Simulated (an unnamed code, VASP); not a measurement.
**Cross-check of BaBrF between VASP and the unnamed code**

One calculation is typed for both programs; each brings its own data sets and cutoff. How far apart do they land?

Method: plane waves, with VASP 6.6.1 beside it; band structure at LDA, band structure at PBE and band structure at r2SCAN, in the unnamed code.

### 1. Set-up

It takes space group P4/nmm (No. 129, tetragonal). Conventional cell: a = 4.508 Å, b = 4.508 Å, c = 7.441 Å, α = 90.00°, β = 90.00°, γ = 90.00°. Nearest to Ba lie 4 F at 2.67 Å and 6 Br at 3.40 to 4.03 Å. Nearest to Br lie 6 Ba at 3.40 to 4.03 Å and 4 F at 3.45 Å. Nearest to F lie 4 Ba at 2.67 Å. Farther neighbours and most contacts between anions are not listed.

Coordinates:

```xyz
6
Lattice="4.5080 0.0000 0.0000 0.0000 4.5080 0.0000 0.0000 0.0000 7.4410" Properties=species:S:1:pos:R:3 pbc="T T T"
Ba    0.0000    2.2540    6.0190
Ba    2.2540    0.0000    1.4220
Br    0.0000    2.2540    2.6066
Br    2.2540    0.0000    4.8344
F     2.2540    2.2540    0.0000
F     0.0000    0.0000    0.0000
```

### 2. VASP: band structure, LDA

The same path points are solved in both programs, so levels can be compared one by one.

Lines of VASP's logs that name or quote its potential files are left out.

File INCAR:

```
SYSTEM = BaBrF
PREC = Accurate
ENCUT = 460
EDIFF = 1E-06
NELM = 100
ISMEAR = 0
SIGMA = 0.03
LREAL = .FALSE.
ALGO = Normal
GGA = CA
NBANDS = 40
LORBIT = 11
LWAVE = .FALSE.
LCHARG = .FALSE.
KPAR = 4
```

File POSCAR:

```
BaBrF
1.0
    4.5080000000      0.0000000000      0.0000000000
    0.0000000000      4.5080000000      0.0000000000
    0.0000000000      0.0000000000      7.4410000000
Ba Br F
2 2 2
Direct
    0.0000000000      0.5000000000      0.8089000000
    0.5000000000      0.0000000000      0.1911000000
    0.0000000000      0.5000000000      0.3503000000
    0.5000000000      0.0000000000      0.6497000000
    0.5000000000      0.5000000000      0.0000000000
    0.0000000000      0.0000000000      0.0000000000
```

File KPOINTS:

```
Automatic mesh
0
Gamma
6 6 4
0 0 0
```

File KPOINTS_OPT:

```
Line mode
8
Line-mode
Reciprocal
  0.00000000   0.00000000   0.00000000 GAMMA
  0.00000000   0.50000000   0.00000000 X

  0.00000000   0.50000000   0.00000000 X
  0.50000000   0.50000000   0.00000000 M

  0.50000000   0.50000000   0.00000000 M
  0.00000000   0.00000000   0.00000000 GAMMA

  0.00000000   0.00000000   0.00000000 GAMMA
  0.00000000   0.00000000   0.50000000 Z

  0.00000000   0.00000000   0.50000000 Z
  0.00000000   0.50000000   0.50000000 R

  0.00000000   0.50000000   0.50000000 R
  0.50000000   0.50000000   0.50000000 A

  0.50000000   0.50000000   0.50000000 A
  0.00000000   0.00000000   0.50000000 Z

  0.00000000   0.50000000   0.00000000 X
  0.00000000   0.50000000   0.50000000 R

  0.50000000   0.50000000   0.00000000 M
  0.50000000   0.50000000   0.50000000 A
```

The projector-augmented-wave data sets are Ba_sv, Br and F (LDA family, release 64).

Command:

```
$ mpirun -np 4 vasp_std
```

Numbers of over 12 decimals in the logs are rounded to 6 here.

Output:

```text
[banner, memory and clock lines left out]
running    4 mpi-ranks, on    1 nodes
 distrk:  each k-point on    1 cores,    4 groups
 distr:  one band on    1 cores,    1 groups

 POSCAR found type information on POSCAR BaBrF
 POSCAR found :  3 types and       6 ions
 LDA part: xc-table for (Slater(with rela. corr.)+CA(PZ))
 , standard interpolation
 POSCAR, INCAR and KPOINTS ok, starting setup
 FFT: planning ... GRIDC
 FFT: planning ... GRID_SOFT
 FFT: planning ... GRID
 WAVECAR not read
 entering main loop
       N       E                     dE             d eps       ncg     rms          rms(c)
DAV:   1     0.282607437738E+03    0.28261E+03   -0.20098E+04  2400   0.971E+02
DAV:   2    -0.154970652187E+02   -0.29810E+03   -0.28379E+03  3256   0.223E+02
DAV:   3    -0.339096306648E+02   -0.18413E+02   -0.18268E+02  3024   0.566E+01
DAV:   4    -0.343232391883E+02   -0.41361E+00   -0.41284E+00  3576   0.722E+00
DAV:   5    -0.343261230259E+02   -0.28838E-02   -0.28838E-02  3000   0.550E-01    0.928E+00
DAV:   6    -0.324238633001E+02    0.19023E+01   -0.57681E+00  2560   0.134E+01    0.492E+00
DAV:   7    -0.323511770450E+02    0.72686E-01   -0.47875E-01  2864   0.298E+00    0.267E+00
DAV:   8    -0.322891041445E+02    0.62073E-01   -0.97745E-02  2664   0.167E+00    0.450E-01
DAV:   9    -0.322858453663E+02    0.32588E-02   -0.14648E-02  3288   0.664E-01    0.157E-01
DAV:  10    -0.322859951946E+02   -0.14983E-03   -0.30377E-03  2720   0.252E-01    0.646E-02
DAV:  11    -0.322859751141E+02    0.20080E-04   -0.26568E-04  3088   0.850E-02    0.333E-02
DAV:  12    -0.322859693734E+02    0.57407E-05   -0.64342E-05  2800   0.379E-02    0.847E-03
DAV:  13    -0.322859686201E+02    0.75332E-06   -0.40758E-06  3096   0.119E-02
   1 F= -.32285969E+02 E0= -.32285969E+02  d E =-.455643E-13
 Start KPOINTS_OPT (optional k-point list driver)
k-point batch [1-30\72]
       N       E                     dE             ncg
DAV:   1    -0.250440551579E+04   -0.24107E+05     2400
DAV:   2    -0.112592042558E+05   -0.87548E+04     3336
DAV:   3    -0.117833904645E+05   -0.52419E+03     3056
DAV:   4    -0.117943589789E+05   -0.10969E+02     3616
DAV:   5    -0.117944090592E+05   -0.50080E-01     3016
DAV:   6    -0.117944103884E+05   -0.13292E-02     3400
DAV:   7    -0.117944103996E+05   -0.11145E-04     2616
DAV:   8    -0.117944104000E+05   -0.43444E-06     2104
[...]
k-point batch [61-72\72]
       N       E                     dE             ncg
DAV:   1     0.182838175954E+05   -0.16379E+05      960
DAV:   2     0.147810352408E+05   -0.35028E+04     1400
DAV:   3     0.145834221104E+05   -0.19761E+03     1216
DAV:   4     0.145795836465E+05   -0.38385E+01     1408
DAV:   5     0.145795541517E+05   -0.29495E-01     1208
DAV:   6     0.145795529288E+05   -0.12229E-02     1328
DAV:   7     0.145795529220E+05   -0.68489E-05     1064
DAV:   8     0.145795529217E+05   -0.22593E-06      888
```

OUTCAR, selected parts (step 2):

```text
ion  position               nearest neighbor table
   1  0.000  0.500  0.809-   5 2.67   6 2.67   6 2.67   5 2.67   4 3.40   4 3.40   4 3.40   4 3.40
                             3 3.41   2 4.27   2 4.27   2 4.27   2 4.27
   2  0.500  0.000  0.191-   5 2.67   6 2.67   5 2.67   6 2.67   3 3.40   3 3.40   3 3.40   3 3.40
                             4 3.41   1 4.27   1 4.27   1 4.27   1 4.27
   3  0.000  0.500  0.350-   2 3.40   2 3.40   2 3.40   2 3.40   1 3.41
   4  0.500  0.000  0.650-   1 3.40   1 3.40   1 3.40   1 3.40   2 3.41
   5  0.500  0.500  0.000-   1 2.67   2 2.67   2 2.67   1 2.67
   6  0.000  0.000  0.000-   1 2.67   2 2.67   1 2.67   2 2.67

  LATTYP: Found a simple tetragonal cell.
 ALAT       =     4.5080000000
 C/A-ratio  =     1.6506211180

 Subroutine GETGRP returns: Found 16 space group operations
 (whereof  8 operations were pure point group operations)

The static configuration has the point symmetry D_2d.
 The point group associated with its full space group is D_4h.

 Found     30 irreducible k-points:

   k-points           NKPTS =     30   k-points in BZ     NKDIM =     30   number of bands    NBANDS=     40

   dimension x,y,z NGX =    32 NGY =   32 NGZ =   54
   dimension x,y,z NGXF=    64 NGYF=   64 NGZF=  108

   ENCUT  =  460.0 eV  33.81 Ry    5.81 a.u.   7.88  7.88 13.01*2*pi/ulx,y,z

   NELECT =      48.0000    total number of electrons

 k-points in reciprocal lattice and weights: Automatic mesh
   0.00000000  0.00000000  0.00000000       0.007
   0.16666667  0.00000000  0.00000000       0.028
   0.33333333  0.00000000  0.00000000       0.028
   0.50000000  0.00000000  0.00000000       0.014
   0.16666667  0.16666667  0.00000000       0.028
   0.33333333  0.16666667  0.00000000       0.056
   0.50000000  0.16666667  0.00000000       0.028
   0.33333333  0.33333333  0.00000000       0.028
   0.50000000  0.33333333  0.00000000       0.028
[...]
0.50000000  0.33333333  0.50000000       0.028
   0.50000000  0.50000000  0.50000000       0.007

 average (electrostatic) potential at core
       1 -36.2497       2 -36.2497       3 -69.2205       4 -69.2205       5 -77.0465
       6 -77.0465

 E-fermi :   0.1984

 k-point     1 :       0.0000    0.0000    0.0000
  band No.  band energies     occupation
    ...
     20      -0.7622      2.00000
     21      -0.7622      2.00000
     22      -0.0006      2.00000
     23       0.0565      2.00000
     24       0.0565      2.00000
     25       4.6839      0.00000
     26       5.0837      0.00000
     27       5.9230      0.00000
     28       6.3244      0.00000
     29       6.3616      0.00000
    ...

 k-point     2 :       0.1667    0.0000    0.0000
  band No.  band energies     occupation
    ...
     20      -0.8678      2.00000
     21      -0.7820      2.00000
     22      -0.2550      2.00000
     23      -0.0782      2.00000
     24      -0.0252      2.00000
     25       5.1545      0.00000
     26       5.6428      0.00000
     27       5.9561      0.00000
     28       6.4462      0.00000
     29       6.6271      0.00000
    ...

 k-point     3 :       0.3333    0.0000    0.0000
  band No.  band energies     occupation
    ...
     20      -1.0393      2.00000
     21      -0.7752      2.00000
     22      -0.4770      2.00000
     23      -0.3702      2.00000
     24      -0.1167      2.00000
     25       5.8977      0.00000
     26       5.9832      0.00000
     27       6.1698      0.00000
     28       6.3441      0.00000
     29       6.3811      0.00000
    ...

  Total       -2.8916796     -2.8916796     -2.7833100      0.0000000     -0.0000000      0.0000000
  in kB      -30.6380865    -30.6380865    -29.4898829      0.0000000     -0.0000000      0.0000000
  external PRESSURE =     -30.2553520 kB  Pullay stress =       0.0000000 kB

  energy-cutoff  :      460.00
  volume of cell :      151.22
      direct lattice vectors                 reciprocal lattice vectors
     4.508000000  0.000000000  0.000000000     0.221827862  0.000000000  0.000000000
     0.000000000  4.508000000  0.000000000     0.000000000  0.221827862  0.000000000
     0.000000000  0.000000000  7.441000000     0.000000000  0.000000000  0.134390539

 POSITION                                       TOTAL-FORCE (eV/Angst)
 -----------------------------------------------------------------------------------
      0.00000      2.25400      6.01902         0.000000      0.000000      0.088174
      2.25400      0.00000      1.42198        -0.000000      0.000000     -0.088174
      0.00000      2.25400      2.60658        -0.000000      0.000000     -0.021984
      2.25400      0.00000      4.83442         0.000000      0.000000      0.021984
      2.25400      2.25400      0.00000         0.000000      0.000000      0.000000
      0.00000      0.00000      0.00000         0.000000     -0.000000      0.000000
 -----------------------------------------------------------------------------------
    total drift:                                0.000000     -0.000000     -0.000000

  FREE ENERGIE OF THE ION-ELECTRON SYSTEM (eV)
  ---------------------------------------------------
  free  energy   TOTEN  =       -32.2859686201 eV

  energy  without entropy=      -32.2859686201  energy(sigma->0) =      -32.28596862

 total charge
# of ion       s       p       d       tot
------------------------------------------
    1        1.996   5.614   0.236   7.846
    2        1.996   5.614   0.236   7.846
    3        1.603   3.280   0.004   4.887
    4        1.603   3.280   0.004   4.887
    5        1.737   4.338   0.000   6.075
    6        1.737   4.338   0.000   6.075
--------------------------------------------------
tot         10.672  26.465   0.480  37.617

[... 3 further parts left out ...]
```

Harder data sets than Ba_sv exist (the GW ones), and pressures, volumes and forces can shift noticeably with them.

### 3. The unnamed code: band structure, LDA

The unnamed code runs on its default PAW (the set named soft_2) files.

The same cell, functional (in two slightly different forms), mesh and smearing now go to the unnamed code, which takes its cutoff from its data sets.

File input.yaml:

```yaml
crystal:
  lattice:
    - [4.508, 0.0, 0.0]
    - [0.0, 4.508, 0.0]
    - [0.0, 0.0, 7.441]
  atoms:
    - { symbol: Ba, position: [0.0, 0.5, 0.8089] }
    - { symbol: Ba, position: [0.5, 0.0, 0.1911] }
    - { symbol: Br, position: [0.0, 0.5, 0.3503] }
    - { symbol: Br, position: [0.5, 0.0, 0.6497] }
    - { symbol: F, position: [0.5, 0.5, 0.0] }
    - { symbol: F, position: [0.0, 0.0, 0.0] }
hamiltonian:
  xc: lda
  pseudopotentials: { kind: paw }
kpoints:
  mp_grid: { grid: [6, 6, 4] }
  band_path:
    path:
      - [0.0, 0.0, 0.0]
      - [0.0, 0.14286, 0.0]
      - [0.0, 0.28571, 0.0]
      - [0.0, 0.5, 0.0]
      - [0.07143, 0.5, 0.0]
      - [0.28571, 0.5, 0.0]
      - [0.42857, 0.5, 0.0]
      - [0.42857, 0.42857, 0.0]
      - [0.28571, 0.28571, 0.0]
      - [0.07143, 0.07143, 0.0]
      - [0.0, 0.0, 0.0]
      - [0.0, 0.0, 0.14286]
      - [0.0, 0.0, 0.35714]
      - [0.0, 0.0, 0.5]
      - [0.0, 0.14286, 0.5]
      - [0.0, 0.28571, 0.5]
      - [0.0, 0.5, 0.5]
      - [0.07143, 0.5, 0.5]
      - [0.28571, 0.5, 0.5]
      - [0.42857, 0.5, 0.5]
      - [0.5, 0.5, 0.5]
      - [0.28571, 0.28571, 0.5]
      - [0.14286, 0.14286, 0.5]
      - [0.0, 0.5, 0.0]
      - [0.0, 0.5, 0.14286]
      - [0.0, 0.5, 0.35714]
      - [0.0, 0.5, 0.5]
      - [0.5, 0.5, 0.14286]
      - [0.5, 0.5, 0.28571]
      - [0.5, 0.5, 0.5]
    npoints: 1
scf:
  occupations: { method: gaussian, width: 0.03 }
  n_extra_bands: 9
output:
  forces: true
  stress: true
  eigenvalues: true
  write_density: true
  write_potential: true
  elf: true
  volumetric_format: npy
```

Command:

```
$ dft run input.yaml --threads 4 --pin off --max-ram 9216MiB --backend cpu --events-out ev --progress --plain --runs-dir out
```

Output:

```text
scf.n_extra_bands = 9 over 24 filled bands (N_el = 48.0): the run solves 33 bands
Engine: dft, aarch64-unknown-linux-gnu
Pseudopotentials: kind: paw
Pseudopotential: Ba, paw, valence charge 10, recommended cutoff 420 eV (normal), Ba.paw
Pseudopotential: Br, paw, valence charge 7, recommended cutoff 420 eV (normal), Br.paw
Pseudopotential: F, paw, valence charge 7, recommended cutoff 420 eV (normal), F.paw
Functional definition: SPW92
  exchange = slater_x
  correlation = pw_c
Crystal: 6 atoms, lattice volume = 151.216 Å³
Basis set: ecut = 420 eV, 2977 PW (Γ)
Bands: 33, of which v1, the nominal top of the filled ones, is band 24 counted from 1 (23 counted from 0)
Symmetry: 16 space group operations
Space group: P4/nmm (ITA 129), of the structure as read, at distance tolerance 5.3e-5 Å
k-points: 30 of 144
Non-local potential: Ba, projectors of the file, l = 0: 3, l = 1: 2, l = 2: 2, l = 3: 2
Non-local potential: Br, projectors of the file, l = 0: 2, l = 1: 2, l = 2: 2
Non-local potential: F, projectors of the file, l = 0: 2, l = 1: 2, l = 2: 1
PAW form: soft (Blöchl's): semilocal exchange-correlation on the pseudo side does not see the compensation charge
PAW frozen core: Ba, regenerated for the run's functional, and the local potential with it (the file was generated under x = pbe(κ = 0.804, μ = 0.219515), c = pbe(β = 0.066725))
PAW frozen core: Br, regenerated for the run's functional, and the local potential with it (the file was generated under x = pbe(κ = 0.804, μ = 0.219515), c = pbe(β = 0.066725))
PAW frozen core: F, regenerated for the run's functional, and the local potential with it (the file was generated under x = pbe(κ = 0.804, μ = 0.219515), c = pbe(β = 0.066725))
PAW one-centre angular grid: Ba, 194 points (default); XC on 64 Gauss nodes
PAW one-centre angular grid: Br, 110 points (default); XC on 64 Gauss nodes
PAW one-centre angular grid: F, 110 points (default); XC on 64 Gauss nodes
Initial density: superposition of atomic densities (neutral atoms: chi_scale 0, normalization atom), corrected by the library's trained network
Initial wavefunctions: pseudopotential atomic-orbital guess
Functional: x = slater, c = lda
SCF iter   1: F=—  HF=-18547.833147 eV  |F-HF|=—  |Δ(HF+E_count)|=         —  Δρ=1.03e-2  dr2=1.16e-1  ethr=1.77e-3  ⟨swp⟩=9.9  Hψ=5979  notcnv=0  defer=3
preconditioner: auto → Resta (q_TF=auto, 2.253 Å⁻¹)  ε∞=3.5  [insulator: Δε(μ)=4.577 eV  Ē_g=12.170 eV  σ=0.030 eV  W_gap=1.00  n_scr=36 (ndim 8)  ℏωp=19.1 eV  f_vac=0.003  D(μ)=0.00/eV (n_scr^D=0)  ε∞_Penn≈3.5]
SCF iter   2: F=—  HF=-18547.801396 eV  |F-HF|=—  |Δ(HF+E_count)|=   3.18e-2  Δρ=3.66e-3  dr2=1.04e-2  ethr=2.41e-4  ⟨swp⟩=2.8  Hψ=2110  notcnv=0  defer=101
SCF iter   3: F=—  HF=-18547.799362 eV  |F-HF|=—  |Δ(HF+E_count)|=   2.03e-3  Δρ=1.56e-3  dr2=3.04e-3  ethr=2.16e-5  ⟨swp⟩=2.0  Hψ=1699  notcnv=0  defer=101
SCF iter   4: F=—  HF=-18547.798857 eV  |F-HF|=—  |Δ(HF+E_count)|=   5.05e-4  Δρ=5.41e-4  dr2=2.24e-4  ethr=6.34e-6  ⟨swp⟩=2.2  Hψ=1133  notcnv=0  defer=101
SCF iter   5: F=—  HF=-18547.798826 eV  |F-HF|=—  |Δ(HF+E_count)|=   3.05e-5  Δρ=8.83e-5  dr2=1.00e-5  ethr=4.67e-7  ⟨swp⟩=2.7  Hψ=1521  notcnv=0  defer=101
SCF iter   6: F=—  HF=-18547.798825 eV  |F-HF|=—  |Δ(HF+E_count)|=   1.05e-6  Δρ=1.30e-5  dr2=2.75e-7  ethr=2.09e-8  ⟨swp⟩=2.0  Hψ=1217  notcnv=0  defer=101
SCF iter   7: F=-18547.798826 eV  HF=-18547.798826 eV  |F-HF|=7.93e-10  |Δ(HF+E_count)|=   1.09e-7  Δρ=1.69e-6  dr2=5.32e-9  ethr=2.08e-10  ⟨swp⟩=15.5  Hψ=8328  notcnv=0
SCF 1 converged in 7 iterations: F = -18547.798826 eV  dr2 = 5.32e-9
  greatest PAW one-centre occupation: 0.955 electrons in one spin orbital (limit 2), on the Ba atom at site 1 (counted from 0), in its partial waves of l = 0
NSCF: frozen V_eff on 30 k-points
SCF converged after 7 iterations
Free energy (F): -18547.798826 eV
Harris-Foulkes:  -18547.798826 eV  (|F-HF|=7.93e-10)
Internal energy: -18547.798826 eV  (E = F + TS)
E sigma→0 (E₀):  -18547.798826 eV
Fermi energy:    6.890993 eV
--- Per-component energies (eV) ---
  E_band       = -176.935119
  E_kinetic    = 1016.483282
  E_local      = -2545.096078  (includes V_loc(G=0)·N_el)
  E_nonlocal   = 414.459783
  E_hartree    = 929.705669
  E_xc         = -1015.281564
  E_vxc        = -687.244910  (∫ρ·V_xc dr)
  E_paw        = -14811.141016  (= ΣΔE_a)
  E_vpaw       = -234.954647  (= ΣTr[D̂ρ^β])
  E_aug_tail   = 0.004039  (compensation charges beyond the density's cutoff)
  E_ewald      = -2538.137498
  E_core_change = 1.204557  (= ΣΔE_core)
  E_smearing   = -0.000000  (= −TS)
  E_closure    = -0.000000  (closes the sum)
  Σ components = -18547.798826   (vs F -18547.798826, Δ=0.00e0)
--- Forces (eV/Å), atoms counted from 1 ---
  atom   1  Ba     0.00000000     0.00000000     0.20253878
  atom   2  Ba    -0.00000000     0.00000000    -0.20253878
  atom   3  Br    -0.00000000     0.00000000    -0.03596853
  atom   4  Br     0.00000000     0.00000000     0.03596853
  atom   5  F     -0.00000000     0.00000000     0.00000000
  atom   6  F      0.00000000     0.00000000    -0.00000000
  max |Σ_I F_I| component: 2.08e-17 eV/Å
--- Stress (GPa, compression-positive) ---
       -3.490608       0.000000      -0.000000
        0.000000      -3.490608       0.000000
       -0.000000       0.000000      -3.208909
  P = ⅓ Tr σ = -3.3967 GPa (-33.967 kbar)
--- Band table (eV; the first three rows and the last of 30) ---
  k-point 0: bands = [... 20 lower, 3.7625, 4.5248, 4.5782, 4.5782, 9.2036, 9.6083, 10.4912, 10.7954, ... 5 higher]
  k-point 1: bands = [... 20 lower, 3.8105, 4.2713, 4.5485, 4.5485, 9.3823, 10.0480, 10.4790, 10.9305, ... 5 higher]
  k-point 2: bands = [... 20 lower, 3.8624, 3.9797, 4.5144, 4.5144, 9.8253, 9.9150, 10.6233, 11.0620, ... 5 higher]
  k-point 29: bands = [... 20 lower, 3.9440, 3.9440, 4.2592, 4.2592, 11.3109, 11.3109, 11.5340, 11.5340, ... 5 higher]
```

Elapsed: 4.4 s, on 4 threads of Arm Neoverse V1, shared host; peak memory 0.57 GiB.

In the SCF lines HF is the Harris–Foulkes energy and dr2 the Hartree energy of the density residual, in eV; the loop may stop once dr2 is under the threshold and the program's other checks hold. Hψ counts applications of the Hamiltonian.

### 4. Differences

Known differences besides the potentials themselves: the two LDA forms differ slightly; the cutoff is 420 eV in the unnamed code and 460 eV in VASP; VASP's log shows a relativistic correction to its local exchange, the unnamed code's none. Total energies have different zeros and are not compared.

The two programs side by side:

```csv
quantity,unnamed code,VASP,difference
pressure (GPa),-3.40,-3.03,-0.37
pressure without the unnamed code's Pulay correction (GPa),-3.63,-3.03,-0.61
gap over the path points (eV),4.625,4.627,-0.002
```

Forces (eV/Å; atoms numbered as in POSCAR):

```
atom       unnamed x, y, z          VASP x, y, z
 Ba1   0.000, 0.000, 0.203   0.000, 0.000, 0.088
 Ba2  0.000, 0.000, -0.203  0.000, 0.000, -0.088
 Br3  0.000, 0.000, -0.036  0.000, 0.000, -0.022
 Br4   0.000, 0.000, 0.036   0.000, 0.000, 0.022
  F5   0.000, 0.000, 0.000   0.000, 0.000, 0.000
  F6   0.000, 0.000, 0.000   0.000, 0.000, 0.000
```

Levels at points of the path, from each program's valence-band top (eV; 4 filled, then empty):

```
k (reciprocal lattice)                                 unnamed                                    VASP
     0.000 0.000 0.000    -0.82 -0.05 0.00 0.00 4.62 5.03 5.91    -0.82 -0.06 0.00 0.00 4.63 5.03 5.87
     0.000 0.143 0.000  -0.83 -0.24 -0.10 -0.07 4.97 5.46 5.94  -0.83 -0.24 -0.10 -0.07 4.98 5.46 5.89
     0.000 0.286 0.000  -0.84 -0.54 -0.34 -0.14 5.83 5.96 6.08  -0.84 -0.54 -0.34 -0.14 5.86 5.92 6.06
     0.000 0.500 0.000  -0.69 -0.69 -0.34 -0.34 5.70 5.70 6.18  -0.69 -0.69 -0.34 -0.34 5.66 5.66 6.16
     0.071 0.500 0.000  -0.66 -0.66 -0.34 -0.34 5.72 5.72 6.17  -0.66 -0.66 -0.34 -0.34 5.68 5.68 6.15
     0.286 0.500 0.000  -0.58 -0.58 -0.33 -0.33 5.98 5.98 6.26  -0.58 -0.58 -0.33 -0.33 5.94 5.94 6.24
     0.429 0.500 0.000  -0.67 -0.67 -0.32 -0.32 6.06 6.06 6.57  -0.67 -0.67 -0.33 -0.33 6.03 6.03 6.55
     0.429 0.429 0.000  -0.68 -0.63 -0.33 -0.31 6.01 6.09 6.40  -0.68 -0.63 -0.34 -0.32 5.98 6.06 6.37
     0.286 0.286 0.000  -0.69 -0.56 -0.30 -0.20 5.89 6.01 6.08  -0.69 -0.56 -0.29 -0.20 5.86 5.97 6.04
     0.071 0.071 0.000  -0.82 -0.17 -0.06 -0.02 4.80 5.25 5.93  -0.82 -0.17 -0.07 -0.02 4.81 5.24 5.88
```

The forces differ by 38 meV/Å r.m.s., which is 126.8 % of the r.m.s. force of 0.03 eV/Å (both taken over all components). Among the levels compared at these points, filled levels agree within 11 meV and empty ones within 91 meV. The unnamed code's pressure holds a Pulay correction of 0.24 GPa; VASP's holds none.

(Continued in part 2 of 3.)

[Lines on the potential files, build, host, timing and source positions are cut from VASP's logs without a mark.]

[Logs are printed without paths, hosts, clocks, repeated set-up lines and the standing remarks that a program may print on its own settings, such as how far it seeks lower states.]

[Hosts, paths, dates, database ids (printed as entryN), source tags and the programs' standing remarks are cut or masked in the printed files.]
